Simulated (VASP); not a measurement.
Wanted: the native input for a VASP 6.6.1 run.

```
Task                   : single point
Functional             : r2SCAN
Potentials or basis    : VASP PAW PBE potentials, release 64 (Si)
Cutoff                 : 520 eV
k mesh                 : 6 × 6 × 4
Occupations            : gaussian, width 0.01 eV
Spin                   : no spin polarisation
Dipole correction      : no
Further INCAR settings : ALGO = Normal; EDIFF = 1e-07; NBANDS = 16
```

Crystal: Si.

```
CELL_PARAMETERS angstrom
3.87006 0.00000 0.00000
-1.93503 3.35157 0.00000
0.00000 0.00000 6.40403
ATOMIC_POSITIONS crystal
Si 0.33333 0.66667 0.06306
Si 0.66667 0.33333 0.56306
Si 0.33333 0.66667 0.43694
Si 0.66667 0.33333 0.93694
```

This cell differs from its parent crystal: volume changed by +3%.

The input as run:

POSCAR

```
Si
1.0
    3.8700610093      0.0000000000      0.0000000000
   -1.9350305047      3.3515711483      0.0000000000
    0.0000000000      0.0000000000      6.4040273195
Si
4
Direct
    0.3333333333      0.6666666667      0.0630612449
    0.6666666667      0.3333333333      0.5630612449
    0.3333333333      0.6666666667      0.4369387551
    0.6666666667      0.3333333333      0.9369387551
```

INCAR.step1

```
  PREC = Accurate
  ENCUT = 520
  ISMEAR = 0
  SIGMA = 0.01
  LREAL = F
  LASPH = T
  NELM = 100
  NBANDS = 16
  GGA = PE
  ALGO = Normal
  EDIFF = 1E-4
  LWAVE = T
  LCHARG = F
```

INCAR.step2

```
  PREC = Accurate
  ENCUT = 520
  EDIFF = 1E-7
  ISMEAR = 0
  SIGMA = 0.01
  LREAL = F
  LASPH = T
  NELM = 100
  ALGO = Normal
  ISIF = 2
  LWAVE = F
  LCHARG = T
  METAGGA = R2SCAN
  LMIXTAU = T
  LELF = T
  LVHAR = T
  NBANDS = 16
  ISTART = 1
```

KPOINTS

```
Automatic mesh
0
Gamma
  6 6 4
```

Potentials or basis: VASP PAW PBE potentials, release 64 (Si).

Launch:

```console
$ cat potpaw_PBE.64/Si/POTCAR > POTCAR
$ cp INCAR.step1 INCAR
$ mpirun -np 1 vasp_std > vasp.out
$ cp INCAR.step2 INCAR
$ mpirun -np 1 vasp_std > vasp.out
```

It gave:

| Property | Result |
| --- | --- |
| Pressure | -2.9 GPa |
| Largest force | 0.022 eV/Å |
| Band gap on the k mesh | 0.68 eV (least direct gap 1.29 eV) |

Caveat: the PAW data sets were made with another functional, which shifts forces and pressure a little.

Wall time 92 s on 1 thread of Intel(R) Xeon(R) 6975P-C (Granite Rapids) (shared host), peak memory 0.2 GiB.
